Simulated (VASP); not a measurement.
# TiPd (P4/mmm) in VASP: a series of runs, part 2 of 2

VASP 6.6.1. Earlier steps stand in the parts before.

## 3. Single point, PBEsol (strain -0.025 along x and y, +0.025 along z)

INCAR reads:

```
ALGO = Fast ; EDIFF = 1E-6
ENCUT = 520 ; GGA = PS
ISIF = 2 ; ISMEAR = 0
LASPH = T ; LCHARG = T
LELF = T ; LREAL = F
LVHAR = T ; LWAVE = F
NBANDS = 18 ; NELM = 100
PREC = Accurate ; SIGMA = 0.15
```

KPOINTS reads:

```
k-points
0
Gamma
  16 16 16
```

POSCAR reads:

```
TiPd
1.0
    3.1005000000      0.0000000000      0.0000000000
    0.0000000000      3.1005000000      0.0000000000
    0.0000000000      0.0000000000      3.2595000000
Ti Pd
1 1
Direct
    0.5000000000      0.5000000000      0.5000000000
    0.0000000000      0.0000000000      0.0000000000
```

Potentials or basis: VASP PAW PBE potentials, release 64 (Ti_sv, Pd).

Run with:

```bash
$ cat potpaw_PBE.64/Ti_sv/POTCAR potpaw_PBE.64/Pd/POTCAR > POTCAR
$ mpirun -np 1 vasp_std > vasp.out
```

OUTCAR:

```text
EDIFF = 1E-6
   ENCUT = 520
   GGA = PS
   ISIF = 2
   ISMEAR = 0
   LASPH = T
   LREAL = F
   NELM = 100
   PREC = Accurate

 ion  position               nearest neighbor table
   1  0.500  0.500  0.500-   2 2.73   2 2.73   2 2.73   2 2.73   2 2.73   2 2.73   2 2.73   2 2.73

   2  0.000  0.000  0.000-   1 2.73   1 2.73   1 2.73   1 2.73   1 2.73   1 2.73   1 2.73   1 2.73

  LATTYP: Found a simple tetragonal cell.
 ALAT       =     3.1005000000
 C/A-ratio  =     1.0512820513

[... 694 lines left out ...]

------------------------ aborting loop because EDIFF is reached ----------------------------------------

  FORCE on cell =-STRESS in cart. coord.  units (eV):
  Direction    XX          YY          ZZ          XY          YZ          ZX
  --------------------------------------------------------------------------------------
  -------------------------------------------------------------------------------------
  Total       -0.7722178     -0.7722178     -0.4509380      0.0000000      0.0000000      0.0000000
  in kB      -39.4853451    -39.4853451    -23.0575414      0.0000000      0.0000000      0.0000000
  external PRESSURE =     -34.0094106 kB  Pullay stress =       0.0000000 kB

 VOLUME and BASIS-vectors are now :
 -----------------------------------------------------------------------------
  energy-cutoff  :      520.00
  volume of cell :       31.33
      direct lattice vectors                 reciprocal lattice vectors
     3.100500000  0.000000000  0.000000000     0.322528624  0.000000000  0.000000000
     0.000000000  3.100500000  0.000000000     0.000000000  0.322528624  0.000000000
     0.000000000  0.000000000  3.259500000     0.000000000  0.000000000  0.306795521

 POSITION                                       TOTAL-FORCE (eV/Angst)
 -----------------------------------------------------------------------------------
      1.55025      1.55025      1.62975         0.000000      0.000000      0.000000
      0.00000      0.00000      0.00000         0.000000      0.000000      0.000000
 -----------------------------------------------------------------------------------
    total drift:                                0.000000      0.000000     -0.000000

  FREE ENERGIE OF THE ION-ELECTRON SYSTEM (eV)
  ---------------------------------------------------
  free  energy   TOTEN  =       -15.2719451221 eV

  energy  without entropy=      -15.2361789331  energy(sigma->0) =      -15.25406203
```

Wall time 1.8 min (1 thread of Intel Xeon 6975P-C (Granite Rapids), shared host); peak memory 0.34 GiB.

What came out:

```
Free energy            : -15.2719 eV
Pressure               : -3.4 GPa
Band gap on the k mesh : zero (bands 11 and 12 overlap by 2.39 eV)
```

Caveat: the cell differs from its parent crystal (strain -0.025 along x and y, +0.025 along z); the cell stands under tension; the PAW data sets were made with another functional, which shifts forces and pressure a little.

## 4. Single point, PBEsol (strain +0.000 along x and y, -0.025 along z)

INCAR reads:

```
SYSTEM = TiPd
PREC = Accurate
ENCUT = 520
EDIFF = 1E-6
ISMEAR = 0
SIGMA = 0.15
LREAL = .False.
LASPH = .True.
NELM = 60
ALGO = Fast
ISIF = 2
LWAVE = .False.
LCHARG = .False.
GGA = PS
NBANDS = 18
```

KPOINTS reads:

```
Automatic mesh
0
Gamma
  16 16 16
  0 0 0
```

POSCAR reads:

```
TiPd
1.0
    3.1800000000      0.0000000000      0.0000000000
    0.0000000000      3.1800000000      0.0000000000
    0.0000000000      0.0000000000      3.1005000000
Ti Pd
1 1
Direct
    0.5000000000      0.5000000000      0.5000000000
    0.0000000000      0.0000000000      0.0000000000
```

Run with:

```bash
$ cat potpaw_PBE.64/Ti_sv/POTCAR potpaw_PBE.64/Pd/POTCAR > POTCAR
$ mpirun -np 1 vasp_std > vasp.out
```

Run time: 1.8 min. Hardware: 1 thread of Intel Xeon 6975P-C (Granite Rapids), shared host; peak memory 0.34 GiB.

The run converged. Its results:

```
Free energy            : -15.2676 eV
Pressure               : -3.4 GPa
Band gap on the k mesh : zero (bands 11 and 12 overlap by 2.20 eV)
```

Stress tensor (GPa, compression positive):
```
-2.95  0.00  0.00
 0.00 -2.95  0.00
 0.00  0.00 -4.18
```

Levels at points of the mesh, in eV from the Fermi level:
```csv
k point,band 9,band 10,band 11,band 12,band 13,band 14
"(0.00, 0.00, 0.00)",-3.04,-3.04,0.38,0.54,2.19,2.20
"(0.50, 0.00, 0.00)",-3.31,-2.65,-0.93,-0.66,0.31,0.50
"(0.50, 0.50, 0.00)",-2.02,-0.87,0.35,0.35,0.75,2.24
"(0.00, 0.00, 0.50)",-3.45,-2.72,-0.86,-0.33,0.29,0.29
"(0.50, 0.00, 0.50)",-1.94,-0.65,0.51,0.55,0.97,2.21
"(0.50, 0.50, 0.50)",-1.86,-1.77,-1.77,-1.69,2.33,2.45
```

Caveat: the cell differs from its parent crystal (strain +0.000 along x and y, -0.025 along z); the cell stands under tension; the PAW data sets were made with another functional, which shifts forces and pressure a little.

## 5. Single point, PBEsol (strain -0.025 along x and y, +0.050 along z)

INCAR reads:

```
PREC = Accurate
ENCUT = 520
EDIFF = 1E-7
ISMEAR = 0
SIGMA = 0.15
LREAL = F
LASPH = T
NELM = 60
ALGO = Fast
ISIF = 2
LWAVE = F
LCHARG = F
GGA = PS
NBANDS = 18
```

KPOINTS reads:

```
regular mesh
0
Gamma
  16 16 16
```

POSCAR reads:

```
TiPd
1.0
    3.1005000000      0.0000000000      0.0000000000
    0.0000000000      3.1005000000      0.0000000000
    0.0000000000      0.0000000000      3.3390000000
Ti Pd
1 1
Direct
    0.5000000000      0.5000000000      0.5000000000
    0.0000000000      0.0000000000      0.0000000000
```

Run with:

```bash
$ cat potpaw_PBE.64/Ti_sv/POTCAR potpaw_PBE.64/Pd/POTCAR > POTCAR
$ mpirun -np 1 vasp_std > vasp.out
```

It took 3.1 min on 1 thread of Intel Xeon 6975P-C (Granite Rapids), shared host; peak memory 0.35 GiB.

It converged, with:

- Free energy: -15.2530 eV
- Pressure: -7.1 GPa
- Band gap on the k mesh: zero (bands 11 and 12 overlap by 2.40 eV)

Stress tensor (GPa, compression positive):
```
-7.74  0.00  0.00
 0.00 -7.74  0.00
 0.00  0.00 -5.77
```

Levels at points of the mesh, in eV from the Fermi level:
```
           k point  band 9  band 10  band 11  band 12  band 13  band 14
(0.00, 0.00, 0.00)   -3.08    -2.75     0.22     0.65     2.16     2.16
(0.50, 0.00, 0.00)   -3.22    -2.64    -0.77    -0.24     0.02     0.54
(0.50, 0.50, 0.00)   -1.74    -0.37     0.83     0.83     1.29     2.16
(0.00, 0.00, 0.50)   -3.14    -2.47    -1.15    -0.95     0.62     0.62
(0.50, 0.00, 0.50)   -2.09    -0.79     0.29     0.36     0.65     2.11
(0.50, 0.50, 0.50)   -1.82    -1.71    -1.58    -1.58     2.17     2.53
```

Caveat: the cell differs from its parent crystal (strain -0.025 along x and y, +0.050 along z); the cell stands under tension; the PAW data sets were made with another functional, which shifts forces and pressure a little.

## 6. Overview

| cell | further INCAR settings | gap on the mesh (eV) | pressure (GPa) |
| --- | --- | --- | --- |
| a = 3.100, b = 3.100, c = 3.180 Å, 2 atoms | ALGO = Fast; EDIFF = 1e-07; NBANDS = 18 | none | 0.8 |
| a = 3.100, b = 3.100, c = 3.260 Å, 2 atoms | ALGO = Fast; EDIFF = 1e-06; NBANDS = 18 | none | -3.4 |
| a = 3.180, b = 3.180, c = 3.100 Å, 2 atoms | ALGO = Fast; EDIFF = 1e-06; NBANDS = 18 | none | -3.4 |
| a = 3.100, b = 3.100, c = 3.339 Å, 2 atoms | ALGO = Fast; EDIFF = 1e-07; NBANDS = 18 | none | -7.1 |

Alike in all rows: task single point; level PBEsol; potentials or basis VASP PAW PBE potentials, release 64 (Ti_sv, Pd); no spin polarisation; k mesh 16 × 16 × 16; cutoff (eV) 520; smearing gaussian 0.15 eV.

Caveats: the PAW data sets were made with another functional, which shifts forces and pressure a little; the cell stands under tension (at least some runs).

Absolute energies hang on the potentials; compare differences alone.
